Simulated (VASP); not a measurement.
# LiGa3 (Pm-3m) in VASP: a series of runs

LiGa3 is run at these levels: r2SCAN; tasks: single point.

Program: VASP 6.6.1. These are calculated values, not measurements. Logs are shortened: lines on timing, memory, paths and dates and some standing lists are left out, and cuts for length are marked.

## 1. The cell of the first run

It takes space group Pm-3m (No. 221, cubic). The conventional cell has a = 4.017 Å, b = 4.017 Å, c = 4.017 Å, α = 90.00°, β = 90.00°, γ = 90.00°. Within 3.7 Å of Li (site symmetry m-3m) lie 12 Ga at 2.84 Å. Ga (site symmetry 4/mmm) has 4 Li at 2.84 Å and 8 Ga at 2.84 Å within 3.7 Å.

## 2. Single point, r2SCAN

POSCAR

```
LiGa3
1.0
    4.0165203355      0.0000000000      0.0000000000
    0.0000000000      4.0165203355      0.0000000000
    0.0000000000      0.0000000000      4.0165203355
Li Ga
1 3
Direct
    0.0000000000      0.0000000000      0.0000000000
    0.5000000000      0.0000000000      0.5000000000
    0.0000000000      0.5000000000      0.5000000000
    0.5000000000      0.5000000000      0.0000000000
```

INCAR.step1

```
SYSTEM = LiGa3
PREC = Accurate ; ENCUT = 520
ISMEAR = 1 ; SIGMA = 0.1
LREAL = .FALSE. ; LASPH = .TRUE.
NELM = 80 ; NBANDS = 29
GGA = PE ; ALGO = Normal
EDIFF = 1E-4 ; LWAVE = .TRUE.
LCHARG = .FALSE.
```

INCAR.step2

```
SYSTEM = LiGa3
PREC = Accurate ; ENCUT = 520
EDIFF = 1E-6 ; ISMEAR = 1
SIGMA = 0.1 ; LREAL = .FALSE.
LASPH = .TRUE. ; NELM = 80
ALGO = Normal ; ISIF = 2
LWAVE = .FALSE. ; LCHARG = .FALSE.
METAGGA = R2SCAN ; LMIXTAU = .TRUE.
NBANDS = 29 ; ISTART = 1
```

KPOINTS

```
regular mesh
0
G
  6 6 6
  0 0 0
```

Potentials or basis: VASP PAW PBE potentials, release 64 (Li_sv, Ga_d).

Run with:

```console
> cat potpaw_PBE.64/Li_sv/POTCAR potpaw_PBE.64/Ga_d/POTCAR > POTCAR
> cp INCAR.step1 INCAR
> mpirun -np 1 vasp_std > vasp.out
> cp INCAR.step2 INCAR
> mpirun -np 1 vasp_std > vasp.out
```

OUTCAR:

```text
SYSTEM = LiGa3
   PREC = Accurate
   ENCUT = 520
   EDIFF = 1E-6
   ISMEAR = 1
   LREAL = .FALSE.
   LASPH = .TRUE.
   NELM = 80
   ISIF = 2
   METAGGA = R2SCAN
   ISTART = 1

 ion  position               nearest neighbor table
   1  0.000  0.000  0.000-
   2  0.500  0.000  0.500-   3 2.84   4 2.84   4 2.84   3 2.84   4 2.84   4 2.84   3 2.84   3 2.84

   3  0.000  0.500  0.500-   2 2.84   4 2.84   4 2.84   2 2.84   2 2.84   4 2.84   4 2.84   2 2.84

   4  0.500  0.500  0.000-   2 2.84   3 2.84   2 2.84   3 2.84   2 2.84   2 2.84   3 2.84   3 2.84

  LATTYP: Found a simple cubic cell.
 ALAT       =     4.0165203355

  Lattice vectors:

 A1 = (   4.0165203355,   0.0000000000,   0.0000000000)
 A2 = (   0.0000000000,   4.0165203355,   0.0000000000)
 A3 = (   0.0000000000,   0.0000000000,   4.0165203355)

Analysis of symmetry for initial positions (statically):
=====================================================================
 Subroutine PRICEL returns:
 Original cell was already a primitive cell.

 Routine SETGRP: Setting up the symmetry group for a
 simple cubic supercell.

 Subroutine GETGRP returns: Found 48 space group operations
 (whereof 48 operations were pure point group operations)
 out of a pool of 48 trial point group operations.

The static configuration has the point symmetry O_h .

Analysis of symmetry for dynamics (positions and initial velocities):
=====================================================================
 Subroutine PRICEL returns:
 Original cell was already a primitive cell.

 Routine SETGRP: Setting up the symmetry group for a
 simple cubic supercell.

 Subroutine GETGRP returns: Found 48 space group operations
 (whereof 48 operations were pure point group operations)
 out of a pool of 48 trial point group operations.

The dynamic configuration has the point symmetry O_h .

 Subroutine INISYM returns: Found 48 space group operations
 (whereof 48 operations are pure point group operations),
 and found     1 'primitive' translations

----------------------------------------------------------------------------------------

                                     Primitive cell

  volume of cell :      64.7963

  direct lattice vectors                    reciprocal lattice vectors
[... 84 lines left out ...]
   ENCUT  =  520.0 eV  38.22 Ry    6.18 a.u.   7.47  7.47  7.47*2*pi/ulx,y,z
   NELM   =     80;   NELMIN=  2; NELMDL=  0     # of ELM steps
   EDIFF  = 0.1E-05   stopping-criterion for ELM
   LREAL  =      F    real-space projection
   EDIFFG = 0.1E-04   stopping-criterion for IOM
   NSW    =      0    number of steps for IOM
   IBRION =     -1    ionic relax: 0-MD 1-quasi-New 2-CG
   NFREE  =      0    steps in history (QN), initial steepest desc. (CG)
   ISIF   =      2    stress and relaxation
   ISYM   =      2    0-nonsym 1-usesym 2-fastsym
   POTIM  = 0.5000    time-step for ionic-motion
   TEBEG  =    0.0;   TEEND  =   0.0 temperature during run
   PSTRESS=    0.0 pullay stress
   NELECT =      42.0000    total number of electrons
   NUPDOWN=      -1.0000    fix difference up-down
   EMIN   =  10.00;   EMAX   =-10.00  energy-range for DOS
   EFERMI =   0.00;   METHOD = LEGACY
   ISMEAR =     1;   SIGMA  =   0.10  broadening in eV -4-tet -1-fermi 0-gaus
   EFERMI_NEDOS =   21; number of points for ismear=-14 and -15
   IALGO  =     38    algorithm
   IMIX   =      4    mixing-type and parameters
     AMIX     =   0.40;   BMIX     =  1.00
     AMIX_MAG =   1.60;   BMIX_MAG =  1.00
  volume/ion in A,a.u.               =      16.20       109.32
  Fermi-wavevector in a.u.,A,eV,Ry     =   1.416798  2.677360 27.311203  2.007317
  Thomas-Fermi vector in A             =   2.538095
   LORBIT       =      0    0 simple, 1 ext, 2 COOP (PROOUT), +10 PAW based schemes
   METAGGA = R2SCAN    functional components
   LHFCALC =     F    Hartree Fock is set to
   AEXX    =    0.0000 exact exchange contribution
   IVDW    =     0    specifies the selected vdW correction
   LEPSILON=     F    determine dielectric tensor
   LRPA    =     F    only Hartree local field effects (RPA)
 non-spin polarized calculation
 Methfessel and Paxton  Order N= 1 SIGMA  =   0.10
  energy-cutoff  :      520.00
  volume of cell :       64.80
 maximum number of plane-waves:      1775
 NGX is ok and might be reduce to    30
   NGX = 15   NGY = 15   NGZ = 15

 number of electron      41.9999997 magnetization

 Free energy of the ion-electron system (eV)
  ---------------------------------------------------
  ext. energy  EPLUGINS =         0.00000000
  ---------------------------------------------------
  free energy    TOTEN  =       -37.25068953 eV

  energy without entropy =      -37.24403960  energy(sigma->0) =      -37.24847289

 E-fermi :   5.5582     XC(G=0): -11.8628

 val. band max:        5.5269812768   @ k =   0.3333   0.1667   0.1667
 cond. band min:       5.5609848971   @ k =   0.3333   0.3333   0.0000
 fundamental gap:      0.0340036202
 Fermi energy:         5.5581557259

 k-point     1 :       0.0000    0.0000    0.0000
  band No.  band energies     occupation
      1     -42.7675      2.00000
      2     -10.2276      2.00000
      3     -10.2081      2.00000
      4     -10.2081      2.00000
      5     -10.2081      2.00000
      6     -10.0727      2.00000
[... 629 lines left out ...]
     28      18.0778      0.00000
     29      18.0778      0.00000

------------------------ aborting loop because EDIFF is reached ----------------------------------------

  FORCE on cell =-STRESS in cart. coord.  units (eV):
  Direction    XX          YY          ZZ          XY          YZ          ZX
  --------------------------------------------------------------------------------------
  -------------------------------------------------------------------------------------
  Total        0.0068669      0.0068669      0.0068669     -0.0000000      0.0000000     -0.0000000
  in kB        0.1697938      0.1697938      0.1697938     -0.0000000      0.0000000     -0.0000000
  external PRESSURE =       0.1697938 kB  Pullay stress =       0.0000000 kB

 VOLUME and BASIS-vectors are now :
 -----------------------------------------------------------------------------
  energy-cutoff  :      520.00
  volume of cell :       64.80
      direct lattice vectors                 reciprocal lattice vectors
     4.016520336  0.000000000  0.000000000     0.248971726  0.000000000  0.000000000
     0.000000000  4.016520336  0.000000000     0.000000000  0.248971726  0.000000000
     0.000000000  0.000000000  4.016520336     0.000000000  0.000000000  0.248971726

 POSITION                                       TOTAL-FORCE (eV/Angst)
 -----------------------------------------------------------------------------------
      0.00000      0.00000      0.00000         0.000000      0.000000      0.000000
      2.00826      0.00000      2.00826         0.000000      0.000000      0.000000
      0.00000      2.00826      2.00826         0.000000      0.000000      0.000000
      2.00826      2.00826      0.00000         0.000000      0.000000      0.000000
 -----------------------------------------------------------------------------------
    total drift:                                0.000000      0.000000     -0.000000

  FREE ENERGIE OF THE ION-ELECTRON SYSTEM (eV)
  ---------------------------------------------------
  free  energy   TOTEN  =       -37.2506895345 eV

  energy  without entropy=      -37.2440396022  energy(sigma->0) =      -37.24847289
```

Run time: 2.1 min. Hardware: 1 thread of Intel Xeon Platinum 8559C (Emerald Rapids), shared host; peak memory 0.19 GiB.

Results:

* Free energy: -37.2507 eV
* Band gap on the k mesh: zero (band 21 reaches 7.93 eV, above the bottom of band 22 at 1.87 eV)

Caveat: the cutoff is under 1.25 times the usual one of these potentials, so pressure, stress and relaxed cells hold a basis-set (Pulay) error; the PAW data sets were made with another functional, which shifts forces and pressure a little.

## 3. Single point, r2SCAN

This run uses another cell than the first one, of 16.87 Å³/atom, 1.042 times its volume.

POSCAR

```
LiGa3
1.0
    4.0715480000      0.0000000000      0.0000000000
    0.0000000000      4.0715480000      0.0000000000
    0.0000000000      0.0000000000      4.0715480000
Li Ga
1 3
Direct
    0.0000000000      0.0000000000      0.0000000000
    0.5000000000      0.0000000000      0.5000000000
    0.0000000000      0.5000000000      0.5000000000
    0.5000000000      0.5000000000      0.0000000000
```

INCAR.step1

```
SYSTEM = LiGa3
PREC = Accurate
ENCUT = 520
ISMEAR = 1
SIGMA = 0.1
LREAL = .False.
LASPH = .True.
NELM = 100
NBANDS = 29
GGA = PE
ALGO = Normal
EDIFF = 1E-4
LWAVE = .True.
LCHARG = .False.
```

INCAR.step2

```
SYSTEM = LiGa3
PREC = Accurate
ENCUT = 520
EDIFF = 1E-6
ISMEAR = 1
SIGMA = 0.1
LREAL = .False.
LASPH = .True.
NELM = 100
ALGO = Normal
ISIF = 2
LWAVE = .False.
LCHARG = .True.
METAGGA = R2SCAN
LMIXTAU = .True.
LELF = .True.
LVHAR = .True.
NBANDS = 29
ISTART = 1
```

KPOINTS

```
Automatic mesh
0
Gamma
  6 6 6
  0 0 0
```

Potentials or basis: VASP PAW PBE potentials, release 64 (Li_sv, Ga_d).

Run with:

```console
> cat potpaw_PBE.64/Li_sv/POTCAR potpaw_PBE.64/Ga_d/POTCAR > POTCAR
> cp INCAR.step1 INCAR
> mpirun -np 1 vasp_std > vasp.out
> cp INCAR.step2 INCAR
> mpirun -np 1 vasp_std > vasp.out
```

Wall time 2.1 min (1 thread of Intel Xeon Platinum 8559C (Emerald Rapids), shared host); peak memory 0.19 GiB.

Results (log left out):

| Item | Value |
| --- | --- |
| Free energy | -37.2319 eV |
| Band gap on the k mesh | zero (band 21 reaches 7.52 eV, above the bottom of band 22 at 1.68 eV) |

Levels at points of the mesh, in eV from the Fermi level:
```tsv
k point	band 17	band 18	band 19	band 20	band 21	band 22	band 23	band 24	band 25	band 26
(0.00, 0.00, 0.00)	-11.27	-2.22	-2.22	-2.22	-1.84	-1.84	3.55	6.02	6.02	6.02
(0.50, 0.00, 0.00)	-9.60	-8.07	-0.67	-0.22	-0.22	1.22	1.22	1.95	2.63	4.19
(0.50, 0.50, 0.00)	-7.44	-6.86	-6.86	-3.80	2.32	2.56	2.56	2.69	3.63	3.63
(0.50, 0.50, 0.50)	-5.08	-5.08	-5.08	-4.67	-3.52	-3.52	-3.52	2.77	11.60	11.60
```

Caveat: the cutoff is under 1.25 times the usual one of these potentials, so pressure, stress and relaxed cells hold a basis-set (Pulay) error; the PAW data sets were made with another functional, which shifts forces and pressure a little.

## 4. Single point, r2SCAN

This run uses another cell than the first one, of 17.55 Å³/atom, 1.083 times its volume.

POSCAR

```
LiGa3
1.0
    4.1251271443      0.0000000000      0.0000000000
    0.0000000000      4.1251271443      0.0000000000
    0.0000000000      0.0000000000      4.1251271443
Li Ga
1 3
Direct
    0.0000000000      0.0000000000      0.0000000000
    0.5000000000      0.0000000000      0.5000000000
    0.0000000000      0.5000000000      0.5000000000
    0.5000000000      0.5000000000      0.0000000000
```

INCAR.step1

```
SYSTEM = LiGa3
PREC = Accurate
ENCUT = 520
ISMEAR = 1
SIGMA = 0.1
LREAL = .FALSE.
LASPH = .TRUE.
NELM = 100
NBANDS = 29
GGA = PE
ALGO = Normal
EDIFF = 1E-4
LWAVE = .TRUE.
LCHARG = .FALSE.
```

INCAR.step2

```
SYSTEM = LiGa3
PREC = Accurate
ENCUT = 520
EDIFF = 1E-7
ISMEAR = 1
SIGMA = 0.1
LREAL = .FALSE.
LASPH = .TRUE.
NELM = 100
ALGO = Normal
ISIF = 2
LWAVE = .FALSE.
LCHARG = .FALSE.
METAGGA = R2SCAN
LMIXTAU = .TRUE.
NBANDS = 29
ISTART = 1
```

KPOINTS

```
regular mesh
0
G
  6 6 6
  0 0 0
```

Run with:

```console
> cat potpaw_PBE.64/Li_sv/POTCAR potpaw_PBE.64/Ga_d/POTCAR > POTCAR
> cp INCAR.step1 INCAR
> mpirun -np 1 vasp_std > vasp.out
> cp INCAR.step2 INCAR
> mpirun -np 1 vasp_std > vasp.out
```

It took 81 s on 1 thread of Intel Xeon Platinum 8559C (Emerald Rapids), shared host; peak memory 0.2 GiB.

The run converged. Its results:

```yaml
Free_energy: -37.1802 eV
Band_gap_on_the_k_mesh: zero (band 21 reaches 7.15 eV, above the bottom of band 22 at 1.51 eV)
```

Levels at points of the mesh, in eV from the Fermi level:
| k point | band 18 | band 19 | band 20 | band 21 | band 22 | band 23 | band 24 | band 25 |
| --- | --- | --- | --- | --- | --- | --- | --- | --- |
| (0.00, 0.00, 0.00) | -2.12 | -2.12 | -2.12 | -1.95 | -1.95 | 3.53 | 5.84 | 5.84 |
| (0.50, 0.00, 0.00) | -7.88 | -0.88 | -0.19 | -0.19 | 1.23 | 1.23 | 1.95 | 2.63 |
| (0.50, 0.50, 0.00) | -6.73 | -6.73 | -3.65 | 2.28 | 2.51 | 2.51 | 2.53 | 3.48 |
| (0.50, 0.50, 0.50) | -5.07 | -5.07 | -4.47 | -3.36 | -3.36 | -3.36 | 2.73 | 11.21 |

Caveat: the cutoff is under 1.25 times the usual one of these potentials, so pressure, stress and relaxed cells hold a basis-set (Pulay) error; the PAW data sets were made with another functional, which shifts forces and pressure a little.

## 5. Summary

```tsv
cell	gap on the mesh (eV)
a = 4.017 Å, 4 atoms	none
a = 4.072 Å, 4 atoms	none
a = 4.125 Å, 4 atoms	none
```

Alike in all rows: task single point; level r2SCAN; potentials or basis VASP PAW PBE potentials, release 64 (Li_sv, Ga_d); no spin polarisation; k mesh 6 × 6 × 6; cutoff (eV) 520; smearing methfessel-paxton 0.1 eV.

Caveats: the cutoff is under 1.25 times the usual one of these potentials, so pressure, stress and relaxed cells hold a basis-set (Pulay) error; the PAW data sets were made with another functional, which shifts forces and pressure a little.

Absolute energies hang on the potentials; compare differences alone.
